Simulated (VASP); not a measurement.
# BiBrO (P4/nmm) in VASP: a series of runs

Runs on BiBrO. Level: r2SCAN. Tasks: single point.

Everything below comes from runs of VASP 6.6.1. Logs are shortened: lines on timing, memory, paths and dates and some standing lists are left out, and cuts for length are marked.

## 1. The cell of the first run

Symmetry: P4/nmm, No. 129, tetragonal system. Conventional cell: a = 3.895 Å, b = 3.895 Å, c = 7.625 Å, α = 90.00°, β = 90.00°, γ = 90.00°. Within 3.2 Å of Bi (site symmetry 4mm) lie 4 O at 2.31 Å and 4 Br at 3.12 Å. Br (site symmetry 4mm) has 6 Bi at 3.12 to 3.95 Å and 4 O at 3.34 Å and 8 Br at 3.53 to 3.89 Å within 4.1 Å. O (site symmetry -4m2) has 4 Bi at 2.31 Å and 4 O at 2.75 Å within 3.1 Å.

## 2. Single point, r2SCAN (19.28 Å³/atom)

Contents of POSCAR:

```
BiBrO
1.0
    3.8946368932      0.0000000000      0.0000000000
    0.0000000000      3.8946368932      0.0000000000
    0.0000000000      0.0000000000      7.6249584996
Bi Br O
2 2 2
Direct
    0.0000000000      0.5000000000      0.1625408690
    0.5000000000      0.0000000000      0.8374591310
    0.0000000000      0.5000000000      0.6444030456
    0.5000000000      0.0000000000      0.3555969544
    0.0000000000      0.0000000000      0.0000000000
    0.5000000000      0.5000000000      0.0000000000
```

Contents of INCAR.step1:

```
PREC = Accurate ; ENCUT = 520
ISMEAR = 0 ; SIGMA = 0.02
LREAL = F ; LASPH = T
NELM = 80 ; NBANDS = 37
GGA = PE ; ALGO = Normal
EDIFF = 1E-4 ; LWAVE = T
LCHARG = F
```

Contents of INCAR.step2:

```
PREC = Accurate ; ENCUT = 520
EDIFF = 1E-6 ; ISMEAR = 0
SIGMA = 0.02 ; LREAL = F
LASPH = T ; NELM = 80
ALGO = Normal ; ISIF = 2
LWAVE = F ; LCHARG = F
METAGGA = R2SCAN ; LMIXTAU = T
NBANDS = 37 ; ISTART = 1
```

Contents of KPOINTS:

```
Automatic mesh
0
Gamma
  6 6 4
```

Potentials or basis: VASP PAW PBE potentials, release 64 (Bi_d, Br, O).

On the command line:

```console
$ cat potpaw_PBE.64/Bi_d/POTCAR potpaw_PBE.64/Br/POTCAR potpaw_PBE.64/O/POTCAR > POTCAR
$ cp INCAR.step1 INCAR
$ mpirun -np 1 vasp_std > vasp.out
$ cp INCAR.step2 INCAR
$ mpirun -np 1 vasp_std > vasp.out
```

OUTCAR:

```text
PREC = Accurate
   ENCUT = 520
   EDIFF = 1E-6
   ISMEAR = 0
   LREAL = F
   LASPH = T
   NELM = 80
   ISIF = 2
   METAGGA = R2SCAN
   ISTART = 1

 ion  position               nearest neighbor table
   1  0.000  0.500  0.163-   5 2.31   6 2.31   5 2.31   6 2.31   4 3.12   4 3.12   4 3.12   4 3.12
                             2 3.71   2 3.71   2 3.71   2 3.71
   2  0.500  0.000  0.837-   5 2.31   6 2.31   6 2.31   5 2.31   3 3.12   3 3.12   3 3.12   3 3.12
                             1 3.71   1 3.71   1 3.71   1 3.71
   3  0.000  0.500  0.644-   2 3.12   2 3.12   2 3.12   2 3.12
   4  0.500  0.000  0.356-   1 3.12   1 3.12   1 3.12   1 3.12
   5  0.000  0.000  0.000-   1 2.31   2 2.31   1 2.31   2 2.31
   6  0.500  0.500  0.000-   1 2.31   2 2.31   2 2.31   1 2.31

  LATTYP: Found a simple tetragonal cell.
 ALAT       =     3.8946368932
 C/A-ratio  =     1.9578098572

  Lattice vectors:

 A1 = (   3.8946368932,   0.0000000000,   0.0000000000)
 A2 = (   0.0000000000,   3.8946368932,   0.0000000000)
 A3 = (   0.0000000000,   0.0000000000,   7.6249584996)

Analysis of symmetry for initial positions (statically):
=====================================================================
 Subroutine PRICEL returns:
 Original cell was already a primitive cell.

 Routine SETGRP: Setting up the symmetry group for a
 simple tetragonal supercell.

 Subroutine GETGRP returns: Found 16 space group operations
 (whereof  8 operations were pure point group operations)
 out of a pool of 16 trial point group operations.

The static configuration has the point symmetry D_2d.
 The point group associated with its full space group is D_4h.

Analysis of symmetry for dynamics (positions and initial velocities):
=====================================================================
 Subroutine PRICEL returns:
 Original cell was already a primitive cell.

 Routine SETGRP: Setting up the symmetry group for a
 simple tetragonal supercell.

 Subroutine GETGRP returns: Found 16 space group operations
 (whereof  8 operations were pure point group operations)
 out of a pool of 16 trial point group operations.

The dynamic configuration has the point symmetry D_2d.
 The point group associated with its full space group is D_4h.

 Subroutine INISYM returns: Found 16 space group operations
 (whereof  8 operations are pure point group operations),
 and found     1 'primitive' translations

----------------------------------------------------------------------------------------

                                     Primitive cell

  volume of cell :     115.6569

  direct lattice vectors                    reciprocal lattice vectors
     3.894636893  0.000000000  0.000000000     0.256763346  0.000000000  0.000000000
     0.000000000  3.894636893  0.000000000     0.000000000  0.256763346  0.000000000
     0.000000000  0.000000000  7.624958500     0.000000000  0.000000000  0.131148255

  length of vectors
     3.894636893  3.894636893  7.624958500     0.256763346  0.256763346  0.131148255

  position of ions in fractional coordinates (direct lattice)
     0.000000000  0.500000000  0.162540869
     0.500000000  0.000000000  0.837459131
     0.000000000  0.500000000  0.644403046
     0.500000000  0.000000000  0.355596954
     0.000000000  0.000000000  0.000000000
     0.500000000  0.500000000  0.000000000

  ion indices of the primitive-cell ions
   primitive index   ion index
                 1           1
                 2           2
                 3           3
                 4           4
                 5           5
                 6           6

----------------------------------------------------------------------------------------

 KPOINTS: Automatic mesh

Automatic generation of k-mesh.
 Grid dimensions read from file:
 generate k-points for:    6    6    4

 Generating k-lattice:

  Cartesian coordinates                     Fractional coordinates (reciprocal lattice)
     0.042793891  0.000000000  0.000000000     0.166666667  0.000000000  0.000000000
     0.000000000  0.042793891  0.000000000     0.000000000  0.166666667  0.000000000
     0.000000000  0.000000000  0.032787064     0.000000000  0.000000000  0.250000000

  Length of vectors
     0.042793891  0.042793891  0.032787064

  Shift w.r.t. Gamma in fractional coordinates (k-lattice)
     0.000000000  0.000000000  0.000000000

 Subroutine IBZKPT returns following result:
 ===========================================

 Found     30 irreducible k-points:

 Following reciprocal coordinates:
            Coordinates               Weight
  0.000000  0.000000  0.000000      1.000000
  0.166667  0.000000  0.000000      4.000000
  0.333333  0.000000  0.000000      4.000000
  0.500000  0.000000  0.000000      2.000000
  0.166667  0.166667  0.000000      4.000000
  0.333333  0.166667  0.000000      8.000000
[... 16 lines left out ...]
  0.333333  0.000000  0.500000      4.000000
  0.500000  0.000000  0.500000      2.000000
 [... further k-points ...]
   k-points           NKPTS =     30   k-points in BZ     NKDIM =     30   number of bands    NBANDS=     37
   number of dos      NEDOS =    301   number of ions     NIONS =      6
   total plane-waves  NPLWV =  54000
   dimension x,y,z NGX =    30 NGY =   30 NGZ =   60
   dimension x,y,z NGXF=    60 NGYF=   60 NGZF=  120
   ions per type =               2   2   2
   NGX,Y,Z   is equivalent  to a cutoff of  12.81, 12.81, 13.08 a.u.
   NGXF,Y,Z  is equivalent  to a cutoff of  25.61, 25.61, 26.16 a.u.
 SYSTEM =  unknown system
   PREC   = accura    normal or accurate (medium, high low for compatibility)
   ISTART =      1    job   : 0-new  1-cont  2-samecut
   ICHARG =      0    charge: 1-file 2-atom 10-const
   ISPIN  =      1    spin polarized calculation?
   LNONCOLLINEAR =      F non collinear calculations
   LSORBIT =      F    spin-orbit coupling
   LASPH  =      T    aspherical Exc in radial PAW
   ENCUT  =  520.0 eV  38.22 Ry    6.18 a.u.   7.24  7.24 14.18*2*pi/ulx,y,z
   NELM   =     80;   NELMIN=  2; NELMDL=  0     # of ELM steps
   EDIFF  = 0.1E-05   stopping-criterion for ELM
   LREAL  =      F    real-space projection
   EDIFFG = 0.1E-04   stopping-criterion for IOM
   NSW    =      0    number of steps for IOM
   IBRION =     -1    ionic relax: 0-MD 1-quasi-New 2-CG
   NFREE  =      0    steps in history (QN), initial steepest desc. (CG)
   ISIF   =      2    stress and relaxation
   ISYM   =      2    0-nonsym 1-usesym 2-fastsym
   POTIM  = 0.5000    time-step for ionic-motion
   TEBEG  =    0.0;   TEEND  =   0.0 temperature during run
   PSTRESS=    0.0 pullay stress
   NELECT =      56.0000    total number of electrons
   NUPDOWN=      -1.0000    fix difference up-down
   EMIN   =  10.00;   EMAX   =-10.00  energy-range for DOS
   EFERMI =   0.00;   METHOD = LEGACY
   ISMEAR =     0;   SIGMA  =   0.02  broadening in eV -4-tet -1-fermi 0-gaus
   EFERMI_NEDOS =   21; number of points for ismear=-14 and -15
   IALGO  =     38    algorithm
   IMIX   =      4    mixing-type and parameters
     AMIX     =   0.40;   BMIX     =  1.00
     AMIX_MAG =   1.60;   BMIX_MAG =  1.00
  volume/ion in A,a.u.               =      19.28       130.08
  Fermi-wavevector in a.u.,A,eV,Ry     =   1.285525  2.429289 22.484624  1.652573
  Thomas-Fermi vector in A             =   2.417654
   LORBIT       =      0    0 simple, 1 ext, 2 COOP (PROOUT), +10 PAW based schemes
   METAGGA = R2SCAN    functional components
   LHFCALC =     F    Hartree Fock is set to
   AEXX    =    0.0000 exact exchange contribution
   IVDW    =     0    specifies the selected vdW correction
   LEPSILON=     F    determine dielectric tensor
   LRPA    =     F    only Hartree local field effects (RPA)
 non-spin polarized calculation
 Gauss-broadening in eV      SIGMA  =   0.02
  energy-cutoff  :      520.00
  volume of cell :      115.66
 maximum number of plane-waves:      3138
 NGX is ok and might be reduce to    30
   NGX = 15   NGY = 15   NGZ = 29

 number of electron      55.9999995 magnetization

 Free energy of the ion-electron system (eV)
  ---------------------------------------------------
  ext. energy  EPLUGINS =         0.00000000
  ---------------------------------------------------
  free energy    TOTEN  =      -162.74839142 eV

  energy without entropy =     -162.74839142  energy(sigma->0) =     -162.74839142

 E-fermi :   4.9308     XC(G=0): -11.0106

 val. band max:        4.7973844496   @ k =   0.3333   0.0000   0.5000
 cond. band min:       7.3777155705   @ k =   0.0000   0.0000   0.5000
 fundamental gap:      2.5803311209
 Fermi energy:         4.9308037612

 k-point     1 :       0.0000    0.0000    0.0000
  band No.  band energies     occupation
      1     -18.1375      2.00000
      2     -17.8743      2.00000
      3     -17.8743      2.00000
      4     -17.8636      2.00000
      5     -17.8584      2.00000
      6     -17.8242      2.00000
[... 29 lines left out ...]
     36      13.7597      0.00000
     37      13.8262      0.00000

 k-point     2 :       0.1667    0.0000    0.0000
  band No.  band energies     occupation
      1     -18.1274      2.00000
      2     -17.8720      2.00000
      3     -17.8717      2.00000
      4     -17.8685      2.00000
      5     -17.8478      2.00000
      6     -17.8379      2.00000
[... 29 lines left out ...]
     36      13.9553      0.00000
     37      14.4064      0.00000

 k-point     3 :       0.3333    0.0000    0.0000
  band No.  band energies     occupation
      1     -18.1020      2.00000
      2     -17.9637      2.00000
      3     -17.8653      2.00000
      4     -17.8634      2.00000
      5     -17.8418      2.00000
      6     -17.8412      2.00000
[... 29 lines left out ...]
     36      14.5713      0.00000
     37      14.8151      0.00000

 k-point     4 :       0.5000    0.0000    0.0000
  band No.  band energies     occupation
      1     -18.0522      2.00000
      2     -18.0522      2.00000
      3     -17.8560      2.00000
      4     -17.8560      2.00000
      5     -17.8514      2.00000
      6     -17.8514      2.00000
[... 29 lines left out ...]
     36      14.2793      0.00000
     37      14.8117      0.00000
[... 683 lines left out ...]
      1     -18.1274      2.00000
      2     -17.8721      2.00000
      3     -17.8716      2.00000
      4     -17.8685      2.00000
      5     -17.8475      2.00000
      6     -17.8378      2.00000
[... 29 lines left out ...]
     36      14.3631      0.00000
     37      15.5851      0.00000

 k-point    23 :       0.3333    0.0000    0.5000
  band No.  band energies     occupation
      1     -18.1020      2.00000
      2     -17.9637      2.00000
      3     -17.8653      2.00000
      4     -17.8638      2.00000
      5     -17.8421      2.00000
      6     -17.8413      2.00000
[... 29 lines left out ...]
     36      15.2209      0.00000
     37      15.6075      0.00000

 k-point    24 :       0.5000    0.0000    0.5000
  band No.  band energies     occupation
      1     -18.0522      2.00000
      2     -18.0522      2.00000
      3     -17.8560      2.00000
      4     -17.8560      2.00000
      5     -17.8519      2.00000
      6     -17.8519      2.00000
[... 29 lines left out ...]
     36      15.2256      0.00000
     37      15.6281      0.00000

 [... further k-points ...]

------------------------ aborting loop because EDIFF is reached ----------------------------------------

  FORCE on cell =-STRESS in cart. coord.  units (eV):
  Direction    XX          YY          ZZ          XY          YZ          ZX
  --------------------------------------------------------------------------------------
  -------------------------------------------------------------------------------------
  Total        4.0488666      4.0488666      3.9909842      0.0000000     -0.0000000      0.0000000
  in kB       56.0883448     56.0883448     55.2865083      0.0000000     -0.0000000      0.0000000
  external PRESSURE =      55.8210660 kB  Pullay stress =       0.0000000 kB

 VOLUME and BASIS-vectors are now :
 -----------------------------------------------------------------------------
  energy-cutoff  :      520.00
  volume of cell :      115.66
      direct lattice vectors                 reciprocal lattice vectors
     3.894636893  0.000000000  0.000000000     0.256763346  0.000000000  0.000000000
     0.000000000  3.894636893  0.000000000     0.000000000  0.256763346  0.000000000
     0.000000000  0.000000000  7.624958500     0.000000000  0.000000000  0.131148255

 POSITION                                       TOTAL-FORCE (eV/Angst)
 -----------------------------------------------------------------------------------
      0.00000      1.94732      1.23937        -0.000000     -0.000000      0.109799
      1.94732      0.00000      6.38559         0.000000      0.000000     -0.109799
      0.00000      1.94732      4.91355        -0.000000     -0.000000     -0.005540
      1.94732      0.00000      2.71141        -0.000000      0.000000      0.005540
      0.00000      0.00000      0.00000        -0.000000     -0.000000     -0.000000
      1.94732      1.94732      0.00000        -0.000000      0.000000     -0.000000
 -----------------------------------------------------------------------------------
    total drift:                                0.000000      0.000000      0.000000

  FREE ENERGIE OF THE ION-ELECTRON SYSTEM (eV)
  ---------------------------------------------------
  free  energy   TOTEN  =      -162.7483914230 eV

  energy  without entropy=     -162.7483914230  energy(sigma->0) =     -162.74839142
```

Wall time 3.2 min (1 thread of Intel Xeon 6975P-C (Granite Rapids), shared host); peak memory 0.3 GiB.

Results:

```
Free energy            : -162.7484 eV
Pressure               : 5.6 GPa
Largest force          : 0.110 eV/Å
Band gap on the k mesh : 2.58 eV (least direct gap 2.78 eV)
```

Forces in eV/Å, atoms in the order of the input:
```
Bi   0.000  0.000  0.110
Bi   0.000  0.000 -0.110
Br   0.000  0.000 -0.006
Br   0.000  0.000  0.006
O    0.000  0.000  0.000
O    0.000  0.000  0.000
```

Levels at points of the mesh, in eV from the valence-band top:
```csv
k point,band 25,band 26,band 27,band 28,band 29,band 30,band 31,band 32
"(0.00, 0.00, 0.00)",-1.24,-0.96,-0.96,-0.75,3.05,3.99,5.61,5.61
"(0.50, 0.00, 0.00)",-0.87,-0.87,-0.10,-0.10,4.94,4.94,5.30,5.30
"(0.50, 0.50, 0.00)",-1.11,-1.11,-0.87,-0.87,3.97,3.97,5.83,5.83
"(0.00, 0.00, 0.50)",-0.84,-0.60,-0.60,-0.20,2.58,3.12,5.43,5.43
"(0.50, 0.00, 0.50)",-0.89,-0.89,-0.05,-0.05,4.72,4.72,5.38,5.38
"(0.50, 0.50, 0.50)",-1.50,-1.50,-1.11,-1.11,4.84,4.84,6.09,6.09
```

Caveat: the cell stands under pressure; the PAW data sets were made with another functional, which shifts forces and pressure a little; spin-orbit coupling is left out, which moves the levels of the heavy elements.

## 3. Single point, r2SCAN (19.93 Å³/atom)

This run uses another cell than the first one, of 19.93 Å³/atom.

Contents of POSCAR:

```
BiBrO
1.0
    3.9067778396      0.0000000000      0.0000000000
    0.0000000000      3.9067778396      0.0000000000
    0.0000000000      0.0000000000      7.8359692005
Bi Br O
2 2 2
Direct
    0.0000000000      0.5000000000      0.1585118955
    0.5000000000      0.0000000000      0.8414881045
    0.0000000000      0.5000000000      0.6491526299
    0.5000000000      0.0000000000      0.3508473701
    0.0000000000      0.0000000000      0.0000000000
    0.5000000000      0.5000000000      0.0000000000
```

Contents of INCAR.step1:

```
PREC     = Accurate       # precision mode
ENCUT    = 520            # plane-wave cutoff, eV
ISMEAR   = 0              # smearing method
SIGMA    = 0.02           # smearing width, eV
LREAL    = F              # projectors in reciprocal space
LASPH    = T              # aspherical terms in the spheres
NELM     = 80             # most SCF steps
NBANDS   = 37             # bands
GGA      = PE             # functional
ALGO     = Normal         # electronic algorithm
EDIFF    = 1E-4           # SCF threshold, eV
LWAVE    = T              # write WAVECAR
LCHARG   = F              # write CHGCAR
```

Contents of INCAR.step2:

```
PREC     = Accurate       # precision mode
ENCUT    = 520            # plane-wave cutoff, eV
EDIFF    = 1E-7           # SCF threshold, eV
ISMEAR   = 0              # smearing method
SIGMA    = 0.02           # smearing width, eV
LREAL    = F              # projectors in reciprocal space
LASPH    = T              # aspherical terms in the spheres
NELM     = 80             # most SCF steps
ALGO     = Normal         # electronic algorithm
ISIF     = 2              # what is computed and relaxed
LWAVE    = F              # write WAVECAR
LCHARG   = F              # write CHGCAR
METAGGA  = R2SCAN         # meta-GGA
LMIXTAU  = T            
NBANDS   = 37             # bands
ISTART   = 1
```

Contents of KPOINTS:

```
regular mesh
0
Gamma
  6 6 4
```

Potentials or basis: VASP PAW PBE potentials, release 64 (Bi_d, Br, O).

On the command line:

```console
$ cat potpaw_PBE.64/Bi_d/POTCAR potpaw_PBE.64/Br/POTCAR potpaw_PBE.64/O/POTCAR > POTCAR
$ cp INCAR.step1 INCAR
$ mpirun -np 1 vasp_std > vasp.out
$ cp INCAR.step2 INCAR
$ mpirun -np 1 vasp_std > vasp.out
```

Wall time 3.3 min (1 thread of Intel Xeon 6975P-C (Granite Rapids), shared host); peak memory 0.3 GiB.

It converged, with:

```yaml
Free_energy: -162.8538 eV
Pressure: 3.5 GPa
Largest_force: 0.108 eV/Å
Band_gap_on_the_k_mesh: 2.58 eV (least direct gap 2.75 eV)
```

Forces on the atoms (eV/Å):
```
Bi   0.000  0.000  0.108
Bi   0.000  0.000 -0.108
Br   0.000  0.000 -0.005
Br   0.000  0.000  0.005
O    0.000  0.000  0.000
O    0.000  0.000  0.000
```

Stress tensor (GPa, compression positive):
```
3.55 0.00 0.00
0.00 3.55 0.00
0.00 0.00 3.47
```

Levels at points of the mesh, in eV from the valence-band top:
| k point | band 25 | band 26 | band 27 | band 28 | band 29 | band 30 | band 31 | band 32 |
| --- | --- | --- | --- | --- | --- | --- | --- | --- |
| (0.00, 0.00, 0.00) | -1.17 | -0.90 | -0.90 | -0.71 | 2.93 | 3.84 | 5.54 | 5.54 |
| (0.50, 0.00, 0.00) | -0.74 | -0.74 | -0.10 | -0.10 | 4.91 | 4.91 | 5.33 | 5.33 |
| (0.50, 0.50, 0.00) | -1.10 | -1.10 | -0.86 | -0.86 | 3.91 | 3.91 | 5.73 | 5.73 |
| (0.00, 0.00, 0.50) | -0.90 | -0.57 | -0.57 | -0.18 | 2.58 | 3.06 | 5.36 | 5.36 |
| (0.50, 0.00, 0.50) | -0.75 | -0.75 | -0.05 | -0.05 | 4.72 | 4.72 | 5.40 | 5.40 |
| (0.50, 0.50, 0.50) | -1.33 | -1.33 | -1.10 | -1.10 | 4.68 | 4.68 | 5.96 | 5.96 |

Caveat: the cell stands under pressure; the PAW data sets were made with another functional, which shifts forces and pressure a little; spin-orbit coupling is left out, which moves the levels of the heavy elements. A k mesh can miss the band edges.

[end of part 1 of 2]
